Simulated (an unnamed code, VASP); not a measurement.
# ZnSe (Stilleite) in two plane-wave programs, part 2 of 2

Aim: how closely do two programs agree when they are given the same cell, functional and k mesh? The cell is taken from a series of runs on this material, whose earlier steps may have relaxed, scaled, displaced or heated it; both programs get it as it stands.

VASP 6.6.1 and the unnamed code.

So far: Starting point; the unnamed code: zone-centre phonons, PBE.

### Step 3. VASP: zone-centre phonons, PBE

Level of this step: PBE; plane waves and PAW (Zn, Se) (VASP).

The same cell, functional and mesh now go to VASP, with its own data sets.

Lines of VASP's logs that name or quote its potential files are left out.

File INCAR:

```
SYSTEM = ZnSe
PREC = Accurate
ENCUT = 500
EDIFF = 1E-08
NELM = 120
ISMEAR = 0
SIGMA = 0.01
LREAL = .FALSE.
ALGO = Normal
GGA = PE
NBANDS = 15
LORBIT = 11
LWAVE = .FALSE.
LCHARG = .FALSE.
ISIF = 2
IBRION = 8
LEPSILON = .TRUE.
LASPH = .TRUE.
GGA_COMPAT = .FALSE.
EFERMI = MIDGAP
KPAR = 2
```

File POSCAR:

```
ZnSe
1.0
    0.0000000000      2.8268668268      2.9809670732
    2.8268668268      0.0000000000      2.9809670732
    2.8268668268      2.8268668268      0.0000000000
Zn Se
1 1
Direct
    0.0000000000      0.0000000000      0.0000000000
    0.7500000000      0.7500000000      0.7500000000
```

File KPOINTS:

```
Automatic mesh
0
Gamma
12 12 12
0 0 0
```

Potentials, in the order of the species: Zn and Se (PBE family, release 64).

The run is started by

```sh
mpirun -np 2 vasp_std
```

Numbers of over 12 decimals in the logs are rounded to 6 here.

Log:

```text
[banner, memory and clock lines left out]
running    2 mpi-ranks, on    1 nodes
 distrk:  each k-point on    1 cores,    2 groups
 distr:  one band on    1 cores,    1 groups

 POSCAR found type information on POSCAR ZnSe
 POSCAR found :  2 types and       2 ions
 LDA part: xc-table for (Slater+PW92), standard interpolation
 POSCAR, INCAR and KPOINTS ok, starting setup
 FFT: planning ... GRIDC
 FFT: planning ... GRID_SOFT
 FFT: planning ... GRID
 WAVECAR not read
 entering main loop
       N       E                     dE             d eps       ncg     rms          rms(c)
DAV:   1     0.846297595913E+02    0.84630E+02   -0.86351E+03  4890   0.131E+03
DAV:   2    -0.825041202419E+00   -0.85455E+02   -0.80346E+02  5366   0.251E+02
DAV:   3    -0.626727261278E+01   -0.54422E+01   -0.54171E+01  6003   0.628E+01
DAV:   4    -0.631457424462E+01   -0.47302E-01   -0.47295E-01  5800   0.629E+00
DAV:   5    -0.631480726788E+01   -0.23302E-03   -0.23302E-03  6304   0.403E-01    0.437E+00
DAV:   6    -0.604003613427E+01    0.27477E+00   -0.57466E-01  7264   0.245E+01    0.337E+00
DAV:   7    -0.602218629878E+01    0.17850E-01   -0.15634E-01  5562   0.364E+00    0.144E+00
DAV:   8    -0.602207700564E+01    0.10929E-03   -0.43875E-03  5960   0.624E-01    0.433E-01
DAV:   9    -0.602235143924E+01   -0.27443E-03   -0.10804E-03  5884   0.256E-01    0.690E-02
DAV:  10    -0.602244717288E+01   -0.95734E-04   -0.13837E-04  6046   0.954E-02    0.168E-02
DAV:  11    -0.602245502176E+01   -0.78489E-05   -0.26622E-05  5723   0.368E-02    0.522E-03
DAV:  12    -0.602245618039E+01   -0.11586E-05   -0.24880E-06  6248   0.971E-03    0.330E-03
DAV:  13    -0.602245625371E+01   -0.73322E-07   -0.58251E-07  5737   0.618E-03    0.668E-04
DAV:  14    -0.602245630376E+01   -0.50050E-07   -0.47580E-08  6164   0.287E-03    0.445E-04
DAV:  15    -0.602245630677E+01   -0.30127E-08   -0.66111E-09  4510   0.155E-03
   1 F= -.60224563E+01 E0= -.60224563E+01  d E =0.000000E+00
 Linear response reoptimize wavefunctions to high precision
DAV:   1    -0.602245631811E+01   -0.11334E-07   -0.85478E-10  4594   0.405E-04
DAV:   2    -0.602245631813E+01   -0.21373E-10   -0.13566E-10  2795   0.109E-04
 Linear response G [H, r] |phi>, progress :
  Direction:   1
       N       E                     dE             d eps       ncg     rms
RMM:   1    -0.510771147870E+02   -0.51077E+02    0.17077E+02  8028   0.664E+01
RMM:   2    -0.530956394834E+02   -0.20185E+01   -0.86873E+00  8404   0.210E+01
RMM:   3    -0.532208106271E+02   -0.12517E+00   -0.24704E-01  8789   0.411E+00
RMM:   4    -0.532315821527E+02   -0.10772E-01   -0.18497E-02  9325   0.793E-01
RMM:   5    -0.532317202353E+02   -0.13808E-03   -0.14345E-03  9368   0.197E-01
RMM:   6    -0.532317286509E+02   -0.84156E-05   -0.47843E-05  9557   0.528E-02
RMM:   7    -0.532317419794E+02   -0.13328E-04   -0.43977E-05  9453   0.162E-02
RMM:   8    -0.532317391351E+02    0.28443E-05    0.13857E-05  7960   0.540E-03
RMM:   9    -0.532317414853E+02   -0.23502E-05    0.87332E-05  7197   0.203E-03
RMM:  10    -0.532317400100E+02    0.14753E-05    0.82043E-05  6615   0.937E-04
RMM:  11    -0.532317405432E+02   -0.53316E-06    0.76190E-05  5905   0.573E-04
RMM:  12    -0.532317395715E+02    0.97166E-06    0.75522E-05  5293   0.458E-04
RMM:  13    -0.532317402276E+02   -0.65609E-06    0.84615E-05  4801   0.413E-04
RMM:  14    -0.532317397170E+02    0.51066E-06    0.13246E-04  4315   0.403E-04
RMM:  15    -0.532317400784E+02   -0.36142E-06    0.99314E-05  3908   0.394E-04
RMM:  16    -0.532317396989E+02    0.37951E-06    0.12657E-04  3616   0.404E-04
 Linear response G [H, r] |phi>, progress :
  Direction:   2
       N       E                     dE             d eps       ncg     rms
RMM:   1    -0.476147195751E+02   -0.47615E+02    0.19255E+02  7946   0.670E+01
RMM:   2    -0.507588410093E+02   -0.31441E+01   -0.79980E+00  8370   0.204E+01
RMM:   3    -0.508775678128E+02   -0.11873E+00   -0.22720E-01  8689   0.388E+00
RMM:   4    -0.508854376775E+02   -0.78699E-02   -0.17209E-02  9350   0.767E-01
RMM:   5    -0.508856043226E+02   -0.16665E-03   -0.10872E-03  9307   0.188E-01
RMM:   6    -0.508856282924E+02   -0.23970E-04   -0.43354E-05  9544   0.497E-02
RMM:   7    -0.508856421225E+02   -0.13830E-04   -0.50099E-05  9382   0.153E-02
RMM:   8    -0.508856405067E+02    0.16159E-05   -0.17808E-05  7942   0.499E-03
RMM:   9    -0.508856412477E+02   -0.74108E-06   -0.31544E-05  7108   0.185E-03
RMM:  10    -0.508856403147E+02    0.93303E-06   -0.27669E-05  6527   0.808E-04
RMM:  11    -0.508856392976E+02    0.10171E-05   -0.12784E-05  5790   0.468E-04
RMM:  12    -0.508856388024E+02    0.49527E-06   -0.23623E-05  5327   0.346E-04
RMM:  13    -0.508856392540E+02   -0.45166E-06   -0.14877E-05  4766   0.312E-04
RMM:  14    -0.508856388951E+02    0.35887E-06   -0.26556E-05  4324   0.291E-04
RMM:  15    -0.508856389366E+02   -0.41426E-07   -0.23637E-05  3877   0.298E-04
[...]
RMM:   8    -0.928121088083E+00    0.36246E-08   -0.73410E-09  5453   0.269E-04
 change of polarisation eV/A/(eV/A) component  3 :     0.641    -0.448     1.856
 dielectric tensor                  component  3 :     2.435    -1.700     8.050
 Linear response to external field, progress :
  Direction:   1
       N       E                     dE             d eps       ncg     rms          rms(c)
[...]
RMM:   3    -0.893915609108E+00    0.33904E-01   -0.28952E-02 14205   0.903E-01    0.794E-01
RMM:   4    -0.927298304485E+00   -0.33383E-01   -0.34623E-02 14673   0.970E-01    0.171E-01
RMM:   5    -0.946473563650E+00   -0.19175E-01   -0.15526E-03 14314   0.236E-01    0.330E-02
RMM:   6    -0.947510473725E+00   -0.10369E-02   -0.76198E-05 14251   0.511E-02    0.204E-02
RMM:   7    -0.948706976746E+00   -0.11965E-02   -0.19957E-05 14292   0.266E-02    0.187E-03
RMM:   8    -0.948775837984E+00   -0.68861E-04   -0.33671E-07 14734   0.364E-03    0.121E-03
RMM:   9    -0.948763452558E+00    0.12385E-04   -0.23947E-07 14947   0.193E-03    0.178E-04
RMM:  10    -0.948771134239E+00   -0.76817E-05   -0.53976E-08 14172   0.314E-04    0.900E-05
RMM:  11    -0.948770053194E+00    0.10810E-05   -0.10781E-09 12921   0.234E-04    0.197E-05
RMM:  12    -0.948768769614E+00    0.12836E-05    0.33225E-10  9387   0.506E-05    0.720E-06
 change of polarisation eV/A/(eV/A) component  3 :     0.555     0.046     1.744
 dielectric tensor                  component  3 :     2.109     0.173     7.625
 Linear response DOF=           4
 Linear response progress:
  Degree of freedom:   1/  4
       N       E                     dE             d eps       ncg     rms          rms(c)
RMM:   1    -0.211625708082E+00   -0.21163E+00   -0.17897E-02 19997   0.194E+00
RMM:   2    -0.210204531217E+00    0.14212E-02   -0.20930E-03 22691   0.327E-01    0.772E-02
RMM:   3    -0.209878960404E+00    0.32557E-03   -0.28483E-05 25662   0.418E-02    0.470E-02
RMM:   4    -0.209428815158E+00    0.45015E-03   -0.20472E-05 26026   0.313E-02    0.267E-03
RMM:   5    -0.209436238401E+00   -0.74232E-05   -0.54603E-07 27632   0.479E-03    0.766E-04
RMM:   6    -0.209430993010E+00    0.52454E-05   -0.62660E-08 27767   0.142E-03    0.439E-04
RMM:   7    -0.209430620256E+00    0.37275E-06   -0.15663E-08 26512   0.681E-04    0.443E-05
RMM:   8    -0.209430676154E+00   -0.55897E-07    0.43449E-11 28591   0.109E-04    0.268E-05
RMM:   9    -0.209430788868E+00   -0.11271E-06    0.46511E-10 27084   0.665E-05    0.533E-06
RMM:  10    -0.209430796644E+00   -0.77766E-08    0.98810E-11 26937   0.119E-05    0.313E-06
 first order change of Fermi-energy  -0.12195E-04
 force on displaced ion       1 direction 1 :  -4.875   0.000   0.000
 Born effective charge ion    1 direction 1 :   2.073   0.000   0.000
 Linear response progress:
  Degree of freedom:   2/  4
       N       E                     dE             d eps       ncg     rms          rms(c)
RMM:   1    -0.211903674771E+00   -0.21190E+00   -0.19121E-02 11773   0.192E+00
RMM:   2    -0.210465081319E+00    0.14386E-02   -0.22244E-03 13359   0.329E-01    0.805E-02
RMM:   3    -0.210145546058E+00    0.31954E-03   -0.28708E-05 15081   0.428E-02    0.487E-02
RMM:   4    -0.209706259884E+00    0.43929E-03   -0.18997E-05 15461   0.303E-02    0.255E-03
RMM:   5    -0.209714307403E+00   -0.80475E-05   -0.46662E-07 16183   0.434E-03    0.741E-04
RMM:   6    -0.209711011546E+00    0.32959E-05   -0.63269E-08 16218   0.138E-03    0.369E-04
RMM:   7    -0.209709839035E+00    0.11725E-05   -0.11572E-08 15466   0.608E-04    0.477E-05
RMM:   8    -0.209709866447E+00   -0.27412E-07   -0.39185E-10 16638   0.116E-04    0.233E-05
RMM:   9    -0.209710004000E+00   -0.13755E-06   -0.64580E-11 15970   0.593E-05    0.473E-06
RMM:  10    -0.209709997137E+00    0.68622E-08    0.57655E-11 15636   0.114E-05    0.327E-06
 first order change of Fermi-energy   0.51603E+00
 force on displaced ion       1 direction 3 :   0.000   0.000  -4.976
 Born effective charge ion    1 direction 3 :   0.000   0.000   2.248
 Linear response progress:
  Degree of freedom:   3/  4
       N       E                     dE             d eps       ncg     rms          rms(c)
RMM:   1    -0.825519587820E-01   -0.82552E-01    0.10332E-01 34805   0.163E+00
RMM:   2    -0.820134531172E-01    0.53851E-03   -0.29164E-03 22265   0.445E-01    0.106E-01
RMM:   3    -0.822312232661E-01   -0.21777E-03   -0.12873E-04 25054   0.890E-02    0.592E-02
RMM:   4    -0.826346311855E-01   -0.40341E-03   -0.36727E-05 25139   0.439E-02    0.737E-03
RMM:   5    -0.826568433599E-01   -0.22212E-04   -0.10526E-06 25442   0.790E-03    0.408E-03
RMM:   6    -0.826480666746E-01    0.87767E-05   -0.11912E-07 25135   0.237E-03    0.119E-03
RMM:   7    -0.826470441222E-01    0.10226E-05   -0.37466E-08 24895   0.879E-04    0.188E-04
RMM:   8    -0.826490891781E-01   -0.20451E-05   -0.43974E-09 25380   0.220E-04    0.532E-05
RMM:   9    -0.826489403192E-01    0.14886E-06   -0.11040E-09 24667   0.124E-04    0.793E-06
RMM:  10    -0.826488979001E-01    0.42419E-07   -0.23637E-10 25501   0.181E-05    0.646E-06
RMM:  11    -0.826489241165E-01   -0.26216E-07   -0.39057E-10 23617   0.105E-05    0.189E-06
RMM:  12    -0.826489298058E-01   -0.56894E-08   -0.29313E-10 17718   0.295E-06    0.241E-07
 first order change of Fermi-energy   0.50172E-04
 force on displaced ion       2 direction 1 :  -4.793  -0.000   0.000
 Born effective charge ion    2 direction 1 :  -2.079   0.000   0.000
 Linear response progress:
  Degree of freedom:   4/  4
       N       E                     dE             d eps       ncg     rms          rms(c)
RMM:   1    -0.827453182438E-01   -0.82745E-01    0.10950E-01 20014   0.165E+00
RMM:   2    -0.823251967260E-01    0.42012E-03   -0.28822E-03 13241   0.439E-01    0.111E-01
RMM:   3    -0.825728087066E-01   -0.24761E-03   -0.13583E-04 14703   0.893E-02    0.616E-02
RMM:   4    -0.830017299391E-01   -0.42892E-03   -0.46954E-05 14840   0.474E-02    0.786E-03
RMM:   5    -0.830177231192E-01   -0.15993E-04   -0.17557E-06 14729   0.954E-03    0.421E-03
RMM:   6    -0.830095108577E-01    0.82123E-05   -0.14733E-07 14727   0.262E-03    0.177E-03
RMM:   7    -0.830078281673E-01    0.16827E-05   -0.53571E-08 14382   0.119E-03    0.265E-04
RMM:   8    -0.830102931533E-01   -0.24650E-05   -0.42105E-09 15233   0.282E-04    0.583E-05
RMM:   9    -0.830101974139E-01    0.95739E-07   -0.80116E-10 14198   0.143E-04    0.103E-05
RMM:  10    -0.830101183028E-01    0.79111E-07    0.53430E-11 15426   0.249E-05    0.744E-06
RMM:  11    -0.830101525006E-01   -0.34198E-07   -0.17435E-10 14507   0.117E-05    0.230E-06
RMM:  12    -0.830101593359E-01   -0.68353E-08   -0.48782E-11 11005   0.350E-06    0.288E-07
 first order change of Fermi-energy  -0.51543E+00
 force on displaced ion       2 direction 3 :  -0.000  -0.000  -4.907
 Born effective charge ion    2 direction 3 :   0.000   0.000  -2.252
 Born effective charges drift removed
 Linear response finished
```

OUTCAR, selected parts (step 3):

```text
ion  position               nearest neighbor table
   1  0.000  0.000  0.000-   2 2.49   2 2.49   2 2.49   2 2.49
   2  0.750  0.750  0.750-   1 2.49   1 2.49   1 2.49   1 2.49

  LATTYP: Found a body centered tetragonal cell.
 ALAT       =     3.9977934055
 C/A-ratio  =     1.4913062136

 Subroutine GETGRP returns: Found  8 space group operations
 (whereof  8 operations were pure point group operations)

The static configuration has the point symmetry D_2d.

 Found    163 irreducible k-points:

   k-points           NKPTS =    163   k-points in BZ     NKDIM =    163   number of bands    NBANDS=     15

   dimension x,y,z NGX =    30 NGY =   30 NGZ =   30
   dimension x,y,z NGXF=    60 NGYF=   60 NGZF=   60

   ENCUT  =  500.0 eV  36.75 Ry    6.06 a.u.   7.49  7.49  7.29*2*pi/ulx,y,z

   NELECT =      18.0000    total number of electrons

 k-points in reciprocal lattice and weights: Automatic mesh
   0.00000000  0.00000000  0.00000000       0.001
   0.08333333  0.00000000  0.00000000       0.005
   0.16666667 -0.00000000  0.00000000       0.005
   0.25000000 -0.00000000  0.00000000       0.005
   0.33333333  0.00000000  0.00000000       0.005
   0.41666667 -0.00000000  0.00000000       0.005
   0.50000000 -0.00000000  0.00000000       0.002
   0.08333333  0.08333333  0.00000000       0.001
   0.16666667  0.08333333  0.00000000       0.005
[...]
-0.33333333  0.16666667  0.50000000       0.002
  -0.25000000  0.25000000  0.50000000       0.001

 average (electrostatic) potential at core
       1 -37.3765       2 -56.2590

  Total        0.0559299      0.0559299     -0.5428256      0.0000000      0.0000000     -0.0000000
  in kB        1.8808616      1.8808616    -18.2546284      0.0000000      0.0000000     -0.0000000
  external PRESSURE =      -4.8309684 kB  Pullay stress =       0.0000000 kB

  energy-cutoff  :      500.00
  volume of cell :       47.64
      direct lattice vectors                 reciprocal lattice vectors
     0.000000000  2.826866827  2.980967073    -0.176874268  0.176874268  0.167730803
     2.826866827  0.000000000  2.980967073     0.176874268 -0.176874268  0.167730803
     2.826866827  2.826866827  0.000000000     0.176874268  0.176874268 -0.167730803

 POSITION                                       TOTAL-FORCE (eV/Angst)
 -----------------------------------------------------------------------------------
      0.00000      0.00000      0.00000        -0.000000     -0.000000     -0.000000
      4.24030      4.24030      4.47145         0.000000      0.000000      0.000000
 -----------------------------------------------------------------------------------
    total drift:                               -0.000000     -0.000000      0.000001

 MACROSCOPIC STATIC DIELECTRIC TENSOR (including local field effects in DFT)
 ------------------------------------------------------
           7.542494     0.000000     0.000000
           0.000000     7.542494     0.000000
           0.000000     0.000000     7.624847
 ------------------------------------------------------

 PIEZOELECTRIC TENSOR (including local field effects)  for field in x, y, z        (C/m^2)
          XX          YY          ZZ          XY          YZ          ZX
  --------------------------------------------------------------------------------
  x     0.00000     0.00000     0.00000     0.00000     0.74404     0.00000
  y     0.00000     0.00000    -0.00000     0.00000     0.00000     0.74404
  z     0.00000     0.00000     0.00000     0.67756     0.00000     0.00000

 BORN EFFECTIVE CHARGES (including local field effects) (in |e|, cummulative output)
 ---------------------------------------------------------------------------------
 ion    1
    1     2.07695     0.00000     0.00000
    2    -0.00000     2.07695     0.00000
    3     0.00000     0.00000     2.24983
 ion    2
    1    -2.07695    -0.00000    -0.00000
    2     0.00000    -2.07695    -0.00000
    3     0.00000     0.00000    -2.24983

 Eigenvectors and eigenvalues of the dynamical matrix
 ----------------------------------------------------

   1 f  =    5.812761 THz    36.522656 2PiTHz  193.892842 cm-1    24.039638 meV
             X         Y         Z           dx          dy          dz
      0.000000  0.000000  0.000000     0.000000    0.000000    0.741951
      4.240300  4.240300  4.471451     0.000000    0.000000   -0.670455

   2 f  =    5.749664 THz    36.126202 2PiTHz  191.788136 cm-1    23.778688 meV
             X         Y         Z           dx          dy          dz
      0.000000  0.000000  0.000000     0.742446    0.000000    0.000000
      4.240300  4.240300  4.471451    -0.669906    0.000000    0.000000

   3 f  =    5.749664 THz    36.126202 2PiTHz  191.788136 cm-1    23.778688 meV
             X         Y         Z           dx          dy          dz
      0.000000  0.000000  0.000000     0.000000    0.742446    0.000000
      4.240300  4.240300  4.471451     0.000000   -0.669906    0.000000

   4 f/i=    0.020365 THz     0.127958 2PiTHz    0.679311 cm-1     0.084224 meV
             X         Y         Z           dx          dy          dz
      0.000000  0.000000  0.000000     0.000000    0.000000   -0.670455
      4.240300  4.240300  4.471451     0.000000    0.000000   -0.741951

   5 f/i=    0.024394 THz     0.153272 2PiTHz    0.813697 cm-1     0.100885 meV
             X         Y         Z           dx          dy          dz
      0.000000  0.000000  0.000000     0.000000   -0.669906    0.000000
      4.240300  4.240300  4.471451     0.000000   -0.742446    0.000000

   6 f/i=    0.024394 THz     0.153272 2PiTHz    0.813697 cm-1     0.100885 meV
             X         Y         Z           dx          dy          dz
      0.000000  0.000000  0.000000    -0.669906    0.000000    0.000000
      4.240300  4.240300  4.471451    -0.742446    0.000000    0.000000

 MACROSCOPIC STATIC DIELECTRIC TENSOR IONIC CONTRIBUTION
 ------------------------------------------------------
           3.389025     0.000000     0.000000
           0.000000     3.389025     0.000000
           0.000000     0.000000     3.890308
 ------------------------------------------------------

 ELASTIC MODULI CONTR FROM IONIC RELAXATION (kBar)
 Direction    XX          YY          ZZ          XY          YZ          ZX
 --------------------------------------------------------------------------------
 XX           0.0000      0.0000      0.0000      0.0000      0.0000      0.0000
 YY           0.0000      0.0000      0.0000      0.0000      0.0000      0.0000
 ZZ           0.0000      0.0000      0.0000      0.0000      0.0000      0.0000
 XY           0.0000      0.0000      0.0000   -125.4143      0.0000      0.0000
 YZ           0.0000      0.0000      0.0000      0.0000   -116.4443      0.0000
 ZX           0.0000      0.0000      0.0000      0.0000      0.0000   -105.9569
 --------------------------------------------------------------------------------

 PIEZOELECTRIC TENSOR IONIC CONTR  for field in x, y, z        (C/m^2)
          XX          YY          ZZ          XY          YZ          ZX
  --------------------------------------------------------------------------------
  x     0.00000     0.00000     0.00000    -0.00000    -0.59111    -0.00000
  y     0.00000     0.00000     0.00000    -0.00000     0.00000    -0.56386
  z     0.00000     0.00000     0.00000    -0.65726     0.00000     0.00000
```

### Step 4. Comparison

Known differences besides the potentials themselves: fixed occupations in the unnamed code, narrow Gaussian smearing in VASP; VASP's response is taken on the typed mesh, the unnamed code refines its own for the field response alone; the data sets hold 28 valence electrons in the unnamed code (on its PAW soft_1 files) and 18 in VASP; the cutoff is 420 eV in the unnamed code and 500 eV in VASP. Total energies have different zeros and are not compared.

Compared:

| quantity | unnamed code | VASP | difference |
| --- | --- | --- | --- |
| ε∞ xx | 7.39 | 7.54 | -1.96 % |
| ε∞ yy | 7.39 | 7.54 | -1.96 % |
| ε∞ zz | 7.56 | 7.62 | -0.86 % |
| Born charge of Zn1 (mean of the diagonal) (e) | 2.12 | 2.13 | -0.01 |
| Born charge of Se2 (mean of the diagonal) (e) | -2.12 | -2.13 | +0.01 |
| optical mode 1 to 2 (cm⁻¹) | 189.2 | 191.8 | -1.37 % |
| optical mode 3 (cm⁻¹) | 191.4 | 193.9 | -1.27 % |

Modes are paired by rising frequency, not by their patterns, so a pair may set unlike modes beside each other; they are those without the splitting of longitudinal modes.

### Step 5. What came out

| Item | Value |
| --- | --- |
| r.m.s. difference of the optical zone-centre modes, each program's sorted by frequency (zone-centre phonons, PBE) | 2.6 cm⁻¹ |
| difference in ε∞ xx (zone-centre phonons, PBE) | -2.0 % |

**Reading.** The r.m.s. difference of the optical zone-centre modes, each program's sorted by frequency is 2.6 cm⁻¹ (zone-centre phonons, PBE). The data sets hold unlike numbers of valence electrons (28 in the unnamed code and 18 in VASP), so part of the differences may come from the potentials. Among the rows given in per cent, the largest difference of the zone-centre phonons, PBE pair is in ε∞ xx, -2.0 %. Such differences can come from data sets, numerical settings and the points named under the comparisons, not from the functional's error against experiment.

[Lines on the potential files, build, host, timing and source positions are cut from VASP's logs without a mark.]

[Logs are printed without paths, hosts, clocks, repeated set-up lines and the standing remarks that a program may print on its own settings, such as how far it seeks lower states.]

[Hosts, paths, dates, database ids (printed as entryN), source tags and the programs' standing remarks are cut or masked in the printed files.]

[VASP runs that did not converge can be left out without a line of their own.]
